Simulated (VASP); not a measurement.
# GaCu3 in VASP: further runs

Runs on GaCu3. Level: PBEsol. Tasks: single point.

Program: VASP 6.6.1. These are calculated values, not measurements. Logs are shortened: lines on timing, memory, paths and dates and some standing lists are left out, and cuts for length are marked.

## (1) The cell of the first run

The structure is cubic, space group Pm-3m (No. 221). Conventional cell: a = 3.645 Å, b = 3.645 Å, c = 3.645 Å, α = 90.00°, β = 90.00°, γ = 90.00°. Within 3.4 Å of Ga (site symmetry m-3m) lie 12 Cu at 2.58 Å. Cu (site symmetry 4/mmm) has 4 Ga at 2.58 Å and 8 Cu at 2.58 Å within 3.4 Å.

## (2) Single point, PBEsol

Input file INCAR:

```
PREC = Accurate ; ENCUT = 520
EDIFF = 1E-6 ; ISMEAR = 0
SIGMA = 0.1 ; LREAL = F
LASPH = T ; NELM = 80
ALGO = Fast ; ISIF = 2
LWAVE = F ; LCHARG = F
GGA = PS ; NBANDS = 31
```

Input file KPOINTS:

```
regular mesh
0
Gamma
  6 6 6
```

Input file POSCAR:

```
GaCu3
1.0
    3.6453948600      0.0000000000      0.0000000000
    0.0000000000      3.6453948600      0.0000000000
    0.0000000000      0.0000000000      3.6453948600
Ga Cu
1 3
Direct
    0.0000000000      0.0000000000      0.0000000000
    0.5000000000      0.0000000000      0.5000000000
    0.5000000000      0.5000000000      0.0000000000
    0.0000000000      0.5000000000      0.5000000000
```

Potentials or basis: VASP PAW PBE potentials, release 64 (Ga_d, Cu).

Started as:

```bash
$ cat potpaw_PBE.64/Ga_d/POTCAR potpaw_PBE.64/Cu/POTCAR > POTCAR
$ mpirun -np 1 vasp_std > vasp.out
```

OUTCAR:

```text
PREC = Accurate
   ENCUT = 520
   EDIFF = 1E-6
   ISMEAR = 0
   LREAL = F
   LASPH = T
   NELM = 80
   ISIF = 2
   GGA = PS

 ion  position               nearest neighbor table
   1  0.000  0.000  0.000-   2 2.58   3 2.58   4 2.58   2 2.58   4 2.58   3 2.58   4 2.58   4 2.58
                             2 2.58   3 2.58   2 2.58   3 2.58
   2  0.500  0.000  0.500-   1 2.58   3 2.58   4 2.58   1 2.58   3 2.58   3 2.58   4 2.58   3 2.58
                             1 2.58   4 2.58   1 2.58   4 2.58
   3  0.500  0.500  0.000-   1 2.58   2 2.58   4 2.58   2 2.58   4 2.58   1 2.58   2 2.58   2 2.58
                             1 2.58   4 2.58   4 2.58   1 2.58
   4  0.000  0.500  0.500-   1 2.58   2 2.58   3 2.58   1 2.58   3 2.58   1 2.58   2 2.58   1 2.58
                             2 2.58   3 2.58   3 2.58   2 2.58

  LATTYP: Found a simple cubic cell.
 ALAT       =     3.6453948600

  Lattice vectors:

 A1 = (   3.6453948600,   0.0000000000,   0.0000000000)
 A2 = (   0.0000000000,   3.6453948600,   0.0000000000)
 A3 = (   0.0000000000,   0.0000000000,   3.6453948600)

Analysis of symmetry for initial positions (statically):
=====================================================================
 Subroutine PRICEL returns:
 Original cell was already a primitive cell.

 Routine SETGRP: Setting up the symmetry group for a
 simple cubic supercell.

 Subroutine GETGRP returns: Found 48 space group operations
 (whereof 48 operations were pure point group operations)
 out of a pool of 48 trial point group operations.

The static configuration has the point symmetry O_h .

Analysis of symmetry for dynamics (positions and initial velocities):
=====================================================================
 Subroutine PRICEL returns:
 Original cell was already a primitive cell.

 Routine SETGRP: Setting up the symmetry group for a
 simple cubic supercell.

 Subroutine GETGRP returns: Found 48 space group operations
 (whereof 48 operations were pure point group operations)
 out of a pool of 48 trial point group operations.

The dynamic configuration has the point symmetry O_h .

 Subroutine INISYM returns: Found 48 space group operations
 (whereof 48 operations are pure point group operations),
 and found     1 'primitive' translations

----------------------------------------------------------------------------------------

                                     Primitive cell

  volume of cell :      48.4433

  direct lattice vectors                    reciprocal lattice vectors
     3.645394860  0.000000000  0.000000000     0.274318706  0.000000000  0.000000000
     0.000000000  3.645394860  0.000000000     0.000000000  0.274318706  0.000000000
     0.000000000  0.000000000  3.645394860     0.000000000  0.000000000  0.274318706

  length of vectors
     3.645394860  3.645394860  3.645394860     0.274318706  0.274318706  0.274318706

  position of ions in fractional coordinates (direct lattice)
     0.000000000  0.000000000  0.000000000
     0.500000000  0.000000000  0.500000000
     0.500000000  0.500000000  0.000000000
     0.000000000  0.500000000  0.500000000

  ion indices of the primitive-cell ions
   primitive index   ion index
                 1           1
                 2           2
                 3           3
                 4           4

----------------------------------------------------------------------------------------

 KPOINTS: regular mesh

Automatic generation of k-mesh.
 Grid dimensions read from file:
 generate k-points for:    6    6    6

 Generating k-lattice:

  Cartesian coordinates                     Fractional coordinates (reciprocal lattice)
     0.045719784  0.000000000  0.000000000     0.166666667  0.000000000  0.000000000
     0.000000000  0.045719784  0.000000000     0.000000000  0.166666667  0.000000000
     0.000000000  0.000000000  0.045719784     0.000000000  0.000000000  0.166666667

  Length of vectors
     0.045719784  0.045719784  0.045719784

  Shift w.r.t. Gamma in fractional coordinates (k-lattice)
     0.000000000  0.000000000  0.000000000

 Subroutine IBZKPT returns following result:
 ===========================================

 Found     20 irreducible k-points:

 Following reciprocal coordinates:
            Coordinates               Weight
  0.000000  0.000000  0.000000      1.000000
  0.166667  0.000000  0.000000      6.000000
  0.333333  0.000000  0.000000      6.000000
  0.500000  0.000000  0.000000      3.000000
  0.166667  0.166667  0.000000     12.000000
  0.333333  0.166667  0.000000     24.000000
[... 12 lines left out ...]
  0.500000  0.500000  0.333333      6.000000
  0.500000  0.500000  0.500000      1.000000
   k-points           NKPTS =     20   k-points in BZ     NKDIM =     20   number of bands    NBANDS=     31
   number of dos      NEDOS =    301   number of ions     NIONS =      4
   total plane-waves  NPLWV =  21952
   dimension x,y,z NGX =    28 NGY =   28 NGZ =   28
   dimension x,y,z NGXF=    56 NGYF=   56 NGZF=   56
   ions per type =               1   3
   NGX,Y,Z   is equivalent  to a cutoff of  12.77, 12.77, 12.77 a.u.
   NGXF,Y,Z  is equivalent  to a cutoff of  25.54, 25.54, 25.54 a.u.
 SYSTEM =  unknown system
   PREC   = accura    normal or accurate (medium, high low for compatibility)
   ISTART =      0    job   : 0-new  1-cont  2-samecut
   ICHARG =      2    charge: 1-file 2-atom 10-const
   ISPIN  =      1    spin polarized calculation?
   LNONCOLLINEAR =      F non collinear calculations
   LSORBIT =      F    spin-orbit coupling
   LASPH  =      T    aspherical Exc in radial PAW
   ENCUT  =  520.0 eV  38.22 Ry    6.18 a.u.   6.78  6.78  6.78*2*pi/ulx,y,z
   NELM   =     80;   NELMIN=  2; NELMDL= -5     # of ELM steps
   EDIFF  = 0.1E-05   stopping-criterion for ELM
   LREAL  =      F    real-space projection
   EDIFFG = 0.1E-04   stopping-criterion for IOM
   NSW    =      0    number of steps for IOM
   IBRION =     -1    ionic relax: 0-MD 1-quasi-New 2-CG
   NFREE  =      0    steps in history (QN), initial steepest desc. (CG)
   ISIF   =      2    stress and relaxation
   ISYM   =      2    0-nonsym 1-usesym 2-fastsym
   POTIM  = 0.5000    time-step for ionic-motion
   TEBEG  =    0.0;   TEEND  =   0.0 temperature during run
   PSTRESS=    0.0 pullay stress
   NELECT =      46.0000    total number of electrons
   NUPDOWN=      -1.0000    fix difference up-down
   EMIN   =  10.00;   EMAX   =-10.00  energy-range for DOS
   EFERMI =   0.00;   METHOD = LEGACY
   ISMEAR =     0;   SIGMA  =   0.10  broadening in eV -4-tet -1-fermi 0-gaus
   EFERMI_NEDOS =   21; number of points for ismear=-14 and -15
   IALGO  =     68    algorithm
   IMIX   =      4    mixing-type and parameters
     AMIX     =   0.40;   BMIX     =  1.00
     AMIX_MAG =   1.60;   BMIX_MAG =  1.00
  volume/ion in A,a.u.               =      12.11        81.73
  Fermi-wavevector in a.u.,A,eV,Ry     =   1.609099  3.040757 35.228215  2.589201
  Thomas-Fermi vector in A             =   2.704863
   LORBIT       =      0    0 simple, 1 ext, 2 COOP (PROOUT), +10 PAW based schemes
   GGA     = PS    functional components
   LHFCALC =     F    Hartree Fock is set to
   AEXX    =    0.0000 exact exchange contribution
   IVDW    =     0    specifies the selected vdW correction
   LEPSILON=     F    determine dielectric tensor
   LRPA    =     F    only Hartree local field effects (RPA)
 non-spin polarized calculation
 RMM-DIIS sequential band-by-band and
 Gauss-broadening in eV      SIGMA  =   0.10
  energy-cutoff  :      520.00
  volume of cell :       48.44
 maximum number of plane-waves:      1328
 NGX is ok and might be reduce to    28
   NGX = 13   NGY = 13   NGZ = 13

 number of electron      46.0000006 magnetization

 Free energy of the ion-electron system (eV)
  ---------------------------------------------------
  ext. energy  EPLUGINS =         0.00000000
  ---------------------------------------------------
  free energy    TOTEN  =       -16.74136197 eV

  energy without entropy =      -16.73647760  energy(sigma->0) =      -16.73891979

 E-fermi :   8.2339     XC(G=0): -12.9874

 val. band max:        8.1890987126   @ k =   0.5000   0.5000   0.5000
 cond. band min:       8.2887651259   @ k =   0.3333   0.1667   0.0000
 fundamental gap:      0.0996664133
 Fermi energy:         8.2339381570

 k-point     1 :       0.0000    0.0000    0.0000
  band No.  band energies     occupation
      1      -6.8877      2.00000
      2      -6.8877      2.00000
      3      -6.8360      2.00000
      4      -6.8360      2.00000
      5      -6.8360      2.00000
      6      -3.0880      2.00000
[... 23 lines left out ...]
     30      18.3593      0.00000
     31      19.9298      0.00000

 k-point     2 :       0.1667    0.0000    0.0000
  band No.  band energies     occupation
      1      -6.8834      2.00000
      2      -6.8697      2.00000
      3      -6.8368      2.00000
      4      -6.8368      2.00000
      5      -6.8346      2.00000
      6      -2.7707      2.00000
[... 23 lines left out ...]
     30      17.2565      0.00000
     31      18.7346      0.00000

 k-point     3 :       0.3333    0.0000    0.0000
  band No.  band energies     occupation
      1      -6.8749      2.00000
      2      -6.8383      2.00000
      3      -6.8383      2.00000
      4      -6.8344      2.00000
      5      -6.8319      2.00000
      6      -1.8526      2.00000
[... 23 lines left out ...]
     30      16.7678      0.00000
     31      19.4587      0.00000

 k-point     4 :       0.5000    0.0000    0.0000
  band No.  band energies     occupation
      1      -6.8707      2.00000
      2      -6.8391      2.00000
      3      -6.8391      2.00000
      4      -6.8306      2.00000
      5      -6.8170      2.00000
      6      -0.8447      2.00000
[... 23 lines left out ...]
     30      15.8421      0.00000
     31      22.4078      0.00000

 k-point     5 :       0.1667    0.1667    0.0000
  band No.  band energies     occupation
      1      -6.8737      2.00000
      2      -6.8582      2.00000
      3      -6.8399      2.00000
      4      -6.8361      2.00000
      5      -6.8351      2.00000
      6      -2.4578      2.00000
[... 23 lines left out ...]
     30      18.1887      0.00000
     31      18.2707      0.00000
[... 406 lines left out ...]
     30      21.3279      0.00000
     31      21.3289      0.00000

 k-point    18 :       0.5000    0.3333    0.3333
  band No.  band energies     occupation
      1      -6.8740      2.00000
      2      -6.8733      2.00000
      3      -6.8641      2.00000
      4      -6.7980      2.00000
      5      -6.7808      2.00000
      6       0.6554      2.00000
[... 23 lines left out ...]
     30      21.9684      0.00000
     31      23.0533      0.00000

 k-point    19 :       0.5000    0.5000    0.3333
  band No.  band energies     occupation
      1      -6.8855      2.00000
      2      -6.8733      2.00000
      3      -6.8733      2.00000
      4      -6.7905      2.00000
      5      -6.7726      2.00000
      6       0.8691      2.00000
[... 23 lines left out ...]
     30      24.4437      0.00000
     31      24.4826      0.00000

 k-point    20 :       0.5000    0.5000    0.5000
  band No.  band energies     occupation
      1      -6.8853      2.00000
      2      -6.8853      2.00000
      3      -6.8853      2.00000
      4      -6.7742      2.00000
      5      -6.7742      2.00000
      6       0.9115      2.00000
[... 23 lines left out ...]
     30      25.6554      0.00000
     31      25.7060      0.00000

------------------------ aborting loop because EDIFF is reached ----------------------------------------

  FORCE on cell =-STRESS in cart. coord.  units (eV):
  Direction    XX          YY          ZZ          XY          YZ          ZX
  --------------------------------------------------------------------------------------
  -------------------------------------------------------------------------------------
  Total        0.5004257      0.5004257      0.5004257      0.0000000     -0.0000000     -0.0000000
  in kB       16.5507036     16.5507036     16.5507036      0.0000000     -0.0000000     -0.0000000
  external PRESSURE =      16.5507036 kB  Pullay stress =       0.0000000 kB

 VOLUME and BASIS-vectors are now :
 -----------------------------------------------------------------------------
  energy-cutoff  :      520.00
  volume of cell :       48.44
      direct lattice vectors                 reciprocal lattice vectors
     3.645394860  0.000000000  0.000000000     0.274318706  0.000000000  0.000000000
     0.000000000  3.645394860  0.000000000     0.000000000  0.274318706  0.000000000
     0.000000000  0.000000000  3.645394860     0.000000000  0.000000000  0.274318706

 POSITION                                       TOTAL-FORCE (eV/Angst)
 -----------------------------------------------------------------------------------
      0.00000      0.00000      0.00000         0.000000      0.000000      0.000000
      1.82270      0.00000      1.82270         0.000000      0.000000      0.000000
      1.82270      1.82270      0.00000         0.000000      0.000000      0.000000
      0.00000      1.82270      1.82270         0.000000      0.000000      0.000000
 -----------------------------------------------------------------------------------
    total drift:                                0.000000      0.000000      0.000000

  FREE ENERGIE OF THE ION-ELECTRON SYSTEM (eV)
  ---------------------------------------------------
  free  energy   TOTEN  =       -16.7413619721 eV

  energy  without entropy=      -16.7364775983  energy(sigma->0) =      -16.73891979
```

Run time: 37 s. Hardware: 1 thread of Intel Xeon Platinum 8259CL at 2.50GHz (Skylake/Cascade Lake), shared host; peak memory 0.16 GiB.

What came out:

```yaml
Free_energy: -16.7414 eV
Pressure: 1.7 GPa
Band_gap_on_the_k_mesh: zero (bands 23 and 24 overlap by 5.22 eV)
```

Caveat: the PAW data sets were made with another functional, which shifts forces and pressure a little.

## (3) Single point, PBEsol

Input file INCAR:

```
ALGO     = Fast           # electronic algorithm
EDIFF    = 1E-6           # SCF threshold, eV
ENCUT    = 520            # plane-wave cutoff, eV
GGA      = PS             # functional
ISIF     = 2              # what is computed and relaxed
ISMEAR   = 0              # smearing method
LASPH    = True           # aspherical terms in the spheres
LCHARG   = False          # write CHGCAR
LREAL    = False          # projectors in reciprocal space
LWAVE    = False          # write WAVECAR
NBANDS   = 31             # bands
NELM     = 80             # most SCF steps
PREC     = Accurate       # precision mode
SIGMA    = 0.1            # smearing width, eV
```

Input file KPOINTS:

```
k-points
0
Gamma
  12 12 12
```

POSCAR is that of step 2.

Potentials or basis: VASP PAW PBE potentials, release 64 (Ga_d, Cu).

Started as:

```bash
$ cat potpaw_PBE.64/Ga_d/POTCAR potpaw_PBE.64/Cu/POTCAR > POTCAR
$ mpirun -np 1 vasp_std > vasp.out
```

Run time: 2.3 min. Hardware: 1 thread of Intel Xeon Platinum 8259CL at 2.50GHz (Skylake/Cascade Lake), shared host; peak memory 0.23 GiB.

Results (log left out):

* Free energy: -16.7310 eV
* Pressure: -0.2 GPa
* Band gap on the k mesh: zero (bands 23 and 24 overlap by 5.23 eV)

Levels at points of the mesh, in eV from the Fermi level:
| k point | band 21 | band 22 | band 23 | band 24 | band 25 | band 26 |
| --- | --- | --- | --- | --- | --- | --- |
| (0.00, 0.00, 0.00) | -1.94 | -0.43 | -0.43 | -0.43 | 3.74 | 5.22 |
| (0.50, 0.00, 0.00) | -2.36 | -1.94 | 3.56 | 3.56 | 4.64 | 4.64 |
| (0.50, 0.50, 0.00) | -2.46 | -2.28 | -1.14 | -1.14 | 5.99 | 6.83 |
| (0.50, 0.50, 0.50) | -2.11 | -2.11 | -2.11 | -1.40 | 0.10 | 2.24 |

Caveat: the PAW data sets were made with another functional, which shifts forces and pressure a little.

## (4) Single point, PBEsol (atoms moved at random and the cell strained at random)

Input file INCAR:

```
PREC = Accurate
ENCUT = 520
EDIFF = 1E-6
ISMEAR = 0
SIGMA = 0.1
LREAL = False
LASPH = True
NELM = 60
ALGO = Fast
ISIF = 2
LWAVE = False
LCHARG = True
GGA = PS
LELF = True
LVHAR = True
NBANDS = 31
```

Input file KPOINTS:

```
Automatic mesh
0
Gamma
  8 8 8
```

Input file POSCAR:

```
GaCu3
1.0
    3.6362651161      0.0329963284      0.0070652234
    0.0329963284      3.6839876537      0.0084799410
    0.0070652234      0.0084799410      3.6170912864
Ga Cu
1 3
Direct
   -0.0123846424     -0.0010299657     -0.0028663999
    0.4918221219     -0.0008945843      0.4816485836
    0.4851765392      0.5012535720      0.0089494189
   -0.0020239418      0.4803277022      0.5004277001
```

Started as:

```bash
$ cat potpaw_PBE.64/Ga_d/POTCAR potpaw_PBE.64/Cu/POTCAR > POTCAR
$ mpirun -np 1 vasp_std > vasp.out
```

Run time: 5.7 min. Hardware: 1 thread of Intel Xeon Platinum 8259CL at 2.50GHz (Skylake/Cascade Lake), shared host; peak memory 0.42 GiB.

It converged, with:

| Quantity | Value |
| --- | --- |
| Free energy | -16.6849 eV |
| Pressure | -0.2 GPa |
| Largest force | 0.511 eV/Å |
| Band gap on the k mesh | zero (bands 23 and 24 overlap by 5.14 eV) |

Forces in eV/Å, atoms in the order of the input:
```
Ga   0.027 -0.198 -0.152
Cu   0.045 -0.202  0.467
Cu   0.174 -0.011 -0.402
Cu  -0.246  0.411  0.087
```

Stress tensor (GPa, compression positive):
```
-0.27 -1.72 -0.57
-1.72 -0.37 -0.43
-0.57 -0.43  0.03
```

Levels at points of the mesh, in eV from the Fermi level:
| k point | band 20 | band 21 | band 22 | band 23 | band 24 | band 25 | band 26 | band 27 |
| --- | --- | --- | --- | --- | --- | --- | --- | --- |
| (0.00, 0.00, 0.00) | -2.00 | -1.96 | -0.65 | -0.41 | -0.28 | 3.67 | 5.05 | 5.29 |
| (0.50, 0.00, 0.00) | -2.77 | -2.41 | -2.00 | 3.36 | 3.66 | 4.30 | 4.77 | 4.85 |
| (0.00, 0.50, 0.00) | -2.74 | -2.38 | -1.95 | 3.44 | 3.52 | 4.49 | 4.67 | 5.01 |
| (0.50, 0.50, 0.00) | -2.67 | -2.51 | -2.31 | -1.29 | -1.15 | 5.98 | 6.96 | 7.57 |
| (0.00, 0.00, 0.50) | -2.75 | -2.43 | -2.01 | 3.36 | 3.63 | 4.45 | 4.70 | 4.77 |
| (0.50, 0.00, 0.50) | -2.65 | -2.46 | -2.31 | -1.17 | -1.14 | 5.80 | 6.58 | 7.40 |
| (0.00, 0.50, 0.50) | -2.66 | -2.50 | -2.32 | -1.21 | -1.18 | 5.95 | 6.79 | 7.57 |
| (0.50, 0.50, 0.50) | -2.76 | -2.19 | -2.14 | -2.13 | -1.42 | 0.05 | 2.05 | 2.23 |

Caveat: the cell differs from its parent crystal (atoms moved at random and the cell strained at random); the PAW data sets were made with another functional, which shifts forces and pressure a little.

## (5) Overview

| cell | k mesh | gap on the mesh (eV) | pressure (GPa) |
| --- | --- | --- | --- |
| a = 3.645 Å, 4 atoms, atomic positions A | 6 × 6 × 6 | none | 1.7 |
| a = 3.645 Å, 4 atoms, atomic positions A | 12 × 12 × 12 | none | -0.2 |
| a = 3.636, b = 3.684, c = 3.617 Å, angles 89.7, 89.8, 89.0°, 4 atoms, atomic positions B | 8 × 8 × 8 | none | -0.2 |

Alike in all rows: task single point; level PBEsol; potentials or basis VASP PAW PBE potentials, release 64 (Ga_d, Cu); no spin polarisation; cutoff (eV) 520; smearing gaussian 0.1 eV.

Caveats: the PAW data sets were made with another functional, which shifts forces and pressure a little.

Total energies depend on the potentials used, so only differences within one code and one set of settings carry meaning.
